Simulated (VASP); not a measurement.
# HfCo (Pm-3m) in VASP: equation of state

How stiff is HfCo in PBE, and what volume does it want? The cell is scaled to several volumes.

Program: VASP 6.6.1. These are calculated values, not measurements. Logs are shortened: lines on timing, memory, paths and dates and some standing lists are left out, and cuts for length are marked.

## 1. Starting point

The structure is cubic, space group Pm-3m (No. 221). The conventional cell has a = 3.164 Å, b = 3.164 Å, c = 3.164 Å, α = 90.00°, β = 90.00°, γ = 90.00°. Hf (site symmetry m-3m) is surrounded by 8 Co at 2.74 Å. Co (site symmetry m-3m) has 8 Hf at 2.74 Å as nearest neighbours.

## 2. Equation of state, PBE, collinear spin, ferromagnetic start, 14.89 Å³/atom (volume scaled by 0.94)

Contents of INCAR:

```
SYSTEM = HfCo
PREC     = Accurate       ! precision mode
ENCUT    = 520            ! plane-wave cutoff, eV
EDIFF    = 1E-7           ! SCF threshold, eV
ISMEAR   = -1             ! smearing method
SIGMA    = 0.05           ! smearing width, eV
LREAL    = .FALSE.        ! projectors in reciprocal space
LASPH    = .TRUE.         ! aspherical terms in the spheres
NELM     = 100            ! most SCF steps
ALGO     = Normal         ! electronic algorithm
ISIF     = 2              ! what is computed and relaxed
LWAVE    = .FALSE.        ! write WAVECAR
LCHARG   = .FALSE.        ! write CHGCAR
ISPIN    = 2              ! spin polarisation
MAGMOM   = 0 2            ! initial moments
LORBIT   = 11             ! projections on sites
LMAXMIX  = 4              ! l up to which the mixer works
GGA      = PE             ! functional
NBANDS   = 20             ! bands
```

Contents of KPOINTS:

```
Automatic mesh
0
G
  8 8 8
  0 0 0
```

Contents of POSCAR:

```
HfCo
1.0
    3.0994104480      0.0000000000      0.0000000000
    0.0000000000      3.0994104480      0.0000000000
    0.0000000000      0.0000000000      3.0994104480
Hf Co
1 1
Direct
    0.5000000000      0.5000000000      0.5000000000
    0.0000000000      0.0000000000      0.0000000000
```

Potentials or basis: VASP PAW PBE potentials, release 64 (Hf_pv, Co).

Run with:

```
cat potpaw_PBE.64/Hf_pv/POTCAR potpaw_PBE.64/Co/POTCAR > POTCAR
mpirun -np 1 vasp_std > vasp.out
```

OUTCAR:

```text
SYSTEM = HfCo
   PREC = Accurate
   ENCUT = 520
   EDIFF = 1E-7
   ISMEAR = -1
   LREAL = .FALSE.
   LASPH = .TRUE.
   NELM = 100
   ISIF = 2
   ISPIN = 2
   LORBIT = 11
   GGA = PE

 ion  position               nearest neighbor table
   1  0.500  0.500  0.500-   2 2.68   2 2.68   2 2.68   2 2.68   2 2.68   2 2.68   2 2.68   2 2.68

   2  0.000  0.000  0.000-   1 2.68   1 2.68   1 2.68   1 2.68   1 2.68   1 2.68   1 2.68   1 2.68

  LATTYP: Found a simple cubic cell.
 ALAT       =     3.0994104480

  Lattice vectors:

 A1 = (   3.0994104480,   0.0000000000,   0.0000000000)
 A2 = (   0.0000000000,   3.0994104480,   0.0000000000)
 A3 = (   0.0000000000,   0.0000000000,   3.0994104480)

Analysis of symmetry for initial positions (statically):
=====================================================================
 Subroutine PRICEL returns:
 Original cell was already a primitive cell.

 Routine SETGRP: Setting up the symmetry group for a
 simple cubic supercell.

 Subroutine GETGRP returns: Found 48 space group operations
 (whereof 48 operations were pure point group operations)
 out of a pool of 48 trial point group operations.

The static configuration has the point symmetry O_h .

Analysis of symmetry for dynamics (positions and initial velocities):
=====================================================================
 Subroutine PRICEL returns:
 Original cell was already a primitive cell.

 Routine SETGRP: Setting up the symmetry group for a
 simple cubic supercell.

 Subroutine GETGRP returns: Found 48 space group operations
 (whereof 48 operations were pure point group operations)
 out of a pool of 48 trial point group operations.

The dynamic configuration has the point symmetry O_h .

Analysis of structural, dynamic, and magnetic symmetry:
=====================================================================
 Subroutine PRICEL returns:
 Original cell was already a primitive cell.

 Routine SETGRP: Setting up the symmetry group for a
 simple cubic supercell.

 Subroutine GETGRP returns: Found 48 space group operations
 (whereof 48 operations were pure point group operations)
 out of a pool of 48 trial point group operations.

The overall configuration has the point symmetry O_h .

 Subroutine INISYM returns: Found 48 space group operations
 (whereof 48 operations are pure point group operations),
 and found     1 'primitive' translations

----------------------------------------------------------------------------------------

                                     Primitive cell

  volume of cell :      29.7740

  direct lattice vectors                    reciprocal lattice vectors
     3.099410448  0.000000000  0.000000000     0.322642005  0.000000000  0.000000000
     0.000000000  3.099410448  0.000000000     0.000000000  0.322642005  0.000000000
     0.000000000  0.000000000  3.099410448     0.000000000  0.000000000  0.322642005

  length of vectors
     3.099410448  3.099410448  3.099410448     0.322642005  0.322642005  0.322642005

  position of ions in fractional coordinates (direct lattice)
     0.500000000  0.500000000  0.500000000
     0.000000000  0.000000000  0.000000000

  ion indices of the primitive-cell ions
   primitive index   ion index
                 1           1
                 2           2

----------------------------------------------------------------------------------------

 KPOINTS: Automatic mesh

Automatic generation of k-mesh.
 Grid dimensions read from file:
 generate k-points for:    8    8    8

 Generating k-lattice:

  Cartesian coordinates                     Fractional coordinates (reciprocal lattice)
     0.040330251  0.000000000  0.000000000     0.125000000  0.000000000  0.000000000
     0.000000000  0.040330251  0.000000000     0.000000000  0.125000000  0.000000000
     0.000000000  0.000000000  0.040330251     0.000000000  0.000000000  0.125000000

  Length of vectors
     0.040330251  0.040330251  0.040330251

  Shift w.r.t. Gamma in fractional coordinates (k-lattice)
     0.000000000  0.000000000  0.000000000

 Subroutine IBZKPT returns following result:
 ===========================================

 Found     35 irreducible k-points:

 Following reciprocal coordinates:
            Coordinates               Weight
  0.000000  0.000000  0.000000      1.000000
  0.125000  0.000000  0.000000      6.000000
  0.250000  0.000000  0.000000      6.000000
  0.375000  0.000000  0.000000      6.000000
  0.500000  0.000000  0.000000      3.000000
  0.125000  0.125000  0.000000     12.000000
[... 27 lines left out ...]
  0.500000  0.500000  0.375000      6.000000
  0.500000  0.500000  0.500000      1.000000
   k-points           NKPTS =     35   k-points in BZ     NKDIM =     35   number of bands    NBANDS=     20
   number of dos      NEDOS =    301   number of ions     NIONS =      2
   total plane-waves  NPLWV =  13824
   dimension x,y,z NGX =    24 NGY =   24 NGZ =   24
   dimension x,y,z NGXF=    48 NGYF=   48 NGZF=   48
   ions per type =               1   1
   NGX,Y,Z   is equivalent  to a cutoff of  12.87, 12.87, 12.87 a.u.
   NGXF,Y,Z  is equivalent  to a cutoff of  25.75, 25.75, 25.75 a.u.
 SYSTEM =  HfCo
   PREC   = accura    normal or accurate (medium, high low for compatibility)
   ISTART =      0    job   : 0-new  1-cont  2-samecut
   ICHARG =      2    charge: 1-file 2-atom 10-const
   ISPIN  =      2    spin polarized calculation?
   LNONCOLLINEAR =      F non collinear calculations
   LSORBIT =      F    spin-orbit coupling
   LASPH  =      T    aspherical Exc in radial PAW
   ENCUT  =  520.0 eV  38.22 Ry    6.18 a.u.   5.76  5.76  5.76*2*pi/ulx,y,z
   NELM   =    100;   NELMIN=  2; NELMDL= -5     # of ELM steps
   EDIFF  = 0.1E-06   stopping-criterion for ELM
   LREAL  =      F    real-space projection
   EDIFFG = 0.1E-05   stopping-criterion for IOM
   NSW    =      0    number of steps for IOM
   IBRION =     -1    ionic relax: 0-MD 1-quasi-New 2-CG
   NFREE  =      0    steps in history (QN), initial steepest desc. (CG)
   ISIF   =      2    stress and relaxation
   ISYM   =      2    0-nonsym 1-usesym 2-fastsym
   POTIM  = 0.5000    time-step for ionic-motion
   TEBEG  =    0.0;   TEEND  =   0.0 temperature during run
   PSTRESS=    0.0 pullay stress
   NELECT =      19.0000    total number of electrons
   NUPDOWN=      -1.0000    fix difference up-down
   EMIN   =  10.00;   EMAX   =-10.00  energy-range for DOS
   EFERMI =   0.00;   METHOD = LEGACY
   ISMEAR =    -1;   SIGMA  =   0.05  broadening in eV -4-tet -1-fermi 0-gaus
   EFERMI_NEDOS =   21; number of points for ismear=-14 and -15
   IALGO  =     38    algorithm
   IMIX   =      4    mixing-type and parameters
     AMIX     =   0.40;   BMIX     =  1.00
     AMIX_MAG =   1.60;   BMIX_MAG =  1.00
  volume/ion in A,a.u.               =      14.89       100.46
  Fermi-wavevector in a.u.,A,eV,Ry     =   1.409441  2.663458 27.028304  1.986524
  Thomas-Fermi vector in A             =   2.531497
   LORBIT       =     11    0 simple, 1 ext, 2 COOP (PROOUT), +10 PAW based schemes
   GGA     = PE    functional components
   LHFCALC =     F    Hartree Fock is set to
   AEXX    =    0.0000 exact exchange contribution
   IVDW    =     0    specifies the selected vdW correction
   LEPSILON=     F    determine dielectric tensor
   LRPA    =     F    only Hartree local field effects (RPA)
 spin polarized calculation
  energy-cutoff  :      520.00
  volume of cell :       29.77
 maximum number of plane-waves:       840
 NGX is ok and might be reduce to    24
   NGX = 11   NGY = 11   NGZ = 11

 number of electron      19.0000013 magnetization       0.2538758

 number of electron      19.0000009 magnetization      -0.0001512

 Free energy of the ion-electron system (eV)
  ---------------------------------------------------
  ext. energy  EPLUGINS =         0.00000000
  ---------------------------------------------------
  free energy    TOTEN  =       -17.71137464 eV

  energy without entropy =      -17.69320668  energy(sigma->0) =      -17.70229066

 E-fermi :   7.8123     XC(G=0): -12.5622

 val. band max:        7.6903340300   @ k =   0.5000   0.0000   0.0000
 cond. band min:       7.8414461971   @ k =   0.5000   0.3750   0.2500
 fundamental gap:      0.1511121671
 Fermi energy:         7.8123048786

 spin component 1

 k-point     1 :       0.0000    0.0000    0.0000
  band No.  band energies     occupation
      1     -22.5515      1.00000
      2     -22.5515      1.00000
      3     -22.5515      1.00000
      4      -0.6581      1.00000
      5       3.7346      1.00000
      6       3.7346      1.00000
[... 12 lines left out ...]
     19      24.5335      0.00000
     20      25.4335      0.00000

 k-point     2 :       0.1250    0.0000    0.0000
  band No.  band energies     occupation
      1     -22.6391      1.00000
      2     -22.5450      1.00000
      3     -22.5450      1.00000
      4      -0.3078      1.00000
      5       3.8916      1.00000
      6       3.9303      1.00000
[... 12 lines left out ...]
     19      23.1457      0.00000
     20      24.8646      0.00000
[... 717 lines left out ...]
      2     -22.9867      1.00000
      3     -22.9041      1.00000
      4       4.5977      1.00000
      5       5.1282      1.00000
      6       5.1282      1.00000
[... 12 lines left out ...]
     19      21.6065      0.00000
     20      22.5760      0.00000

 k-point    35 :       0.5000    0.5000    0.5000
  band No.  band energies     occupation
      1     -22.9783      1.00000
      2     -22.9783      1.00000
      3     -22.9783      1.00000
      4       5.1137      1.00000
      5       5.1137      1.00000
      6       5.1137      1.00000
[... 12 lines left out ...]
     19      20.8032      0.00000
     20      22.5312      0.00000
 Fermi energy:         7.8123048786

 spin component 2

 k-point     1 :       0.0000    0.0000    0.0000
  band No.  band energies     occupation
      1     -22.5515      1.00000
      2     -22.5515      1.00000
      3     -22.5515      1.00000
      4      -0.6581      1.00000
      5       3.7345      1.00000
      6       3.7345      1.00000
[... 12 lines left out ...]
     19      24.5335      0.00000
     20      25.4335      0.00000

 k-point     2 :       0.1250    0.0000    0.0000
  band No.  band energies     occupation
      1     -22.6391      1.00000
      2     -22.5450      1.00000
      3     -22.5450      1.00000
      4      -0.3078      1.00000
      5       3.8916      1.00000
      6       3.9302      1.00000
[... 12 lines left out ...]
     19      23.1457      0.00000
     20      24.8646      0.00000
[... 718 lines left out ...]
      3     -22.9041      1.00000
      4       4.5976      1.00000
      5       5.1281      1.00000
      6       5.1281      1.00000
[... 12 lines left out ...]
     19      21.6064      0.00000
     20      22.5863      0.00000

 k-point    35 :       0.5000    0.5000    0.5000
  band No.  band energies     occupation
      1     -22.9783      1.00000
      2     -22.9783      1.00000
      3     -22.9783      1.00000
      4       5.1137      1.00000
      5       5.1137      1.00000
      6       5.1137      1.00000
[... 12 lines left out ...]
     19      20.8032      0.00000
     20      22.5312      0.00000

------------------------ aborting loop because EDIFF is reached ----------------------------------------

  FORCE on cell =-STRESS in cart. coord.  units (eV):
  Direction    XX          YY          ZZ          XY          YZ          ZX
  --------------------------------------------------------------------------------------
  -------------------------------------------------------------------------------------
  Total        1.4830006      1.4830006      1.4830006      0.0000000      0.0000000     -0.0000000
  in kB       79.8021577     79.8021577     79.8021577      0.0000000      0.0000000     -0.0000000
  external PRESSURE =      79.8021577 kB  Pullay stress =       0.0000000 kB

 VOLUME and BASIS-vectors are now :
 -----------------------------------------------------------------------------
  energy-cutoff  :      520.00
  volume of cell :       29.77
      direct lattice vectors                 reciprocal lattice vectors
     3.099410448  0.000000000  0.000000000     0.322642005  0.000000000  0.000000000
     0.000000000  3.099410448  0.000000000     0.000000000  0.322642005  0.000000000
     0.000000000  0.000000000  3.099410448     0.000000000  0.000000000  0.322642005

 POSITION                                       TOTAL-FORCE (eV/Angst)
 -----------------------------------------------------------------------------------
      1.54971      1.54971      1.54971         0.000000      0.000000      0.000000
      0.00000      0.00000      0.00000         0.000000      0.000000      0.000000
 -----------------------------------------------------------------------------------
    total drift:                                0.000000      0.000000     -0.000000

  FREE ENERGIE OF THE ION-ELECTRON SYSTEM (eV)
  ---------------------------------------------------
  free  energy   TOTEN  =       -17.7113746418 eV

  energy  without entropy=      -17.6932066766  energy(sigma->0) =      -17.70229066

 total charge

# of ion       s       p       d       tot
------------------------------------------
    1        0.411   6.544   1.625   8.580
    2        0.531   0.436   7.414   8.382
--------------------------------------------------
tot          0.943   6.980   9.039  16.962

 magnetization (x)

# of ion       s       p       d       tot
------------------------------------------
    1       -0.000   0.000  -0.000   0.000
    2       -0.000  -0.000  -0.000  -0.000
--------------------------------------------------
tot         -0.000   0.000  -0.000  -0.000
```

Run time: 31 s. Hardware: 1 thread of Intel Xeon Platinum 8559C (Emerald Rapids), shared host; peak memory 0.16 GiB.

What came out:

| Property | Result |
| --- | --- |
| Free energy | -17.7114 eV |
| Pressure | 8.0 GPa |
| Band gap on the k mesh | none (metal or under the smearing width) |
| Net moment | 0.00 μB per cell |
| Valence electrons inside the program's atomic spheres | Hf 8.58; Co 8.38 |

Caveat: the starting moments collapsed, and a magnetic state may lie lower.

(Part 1 of 2 ends here.)
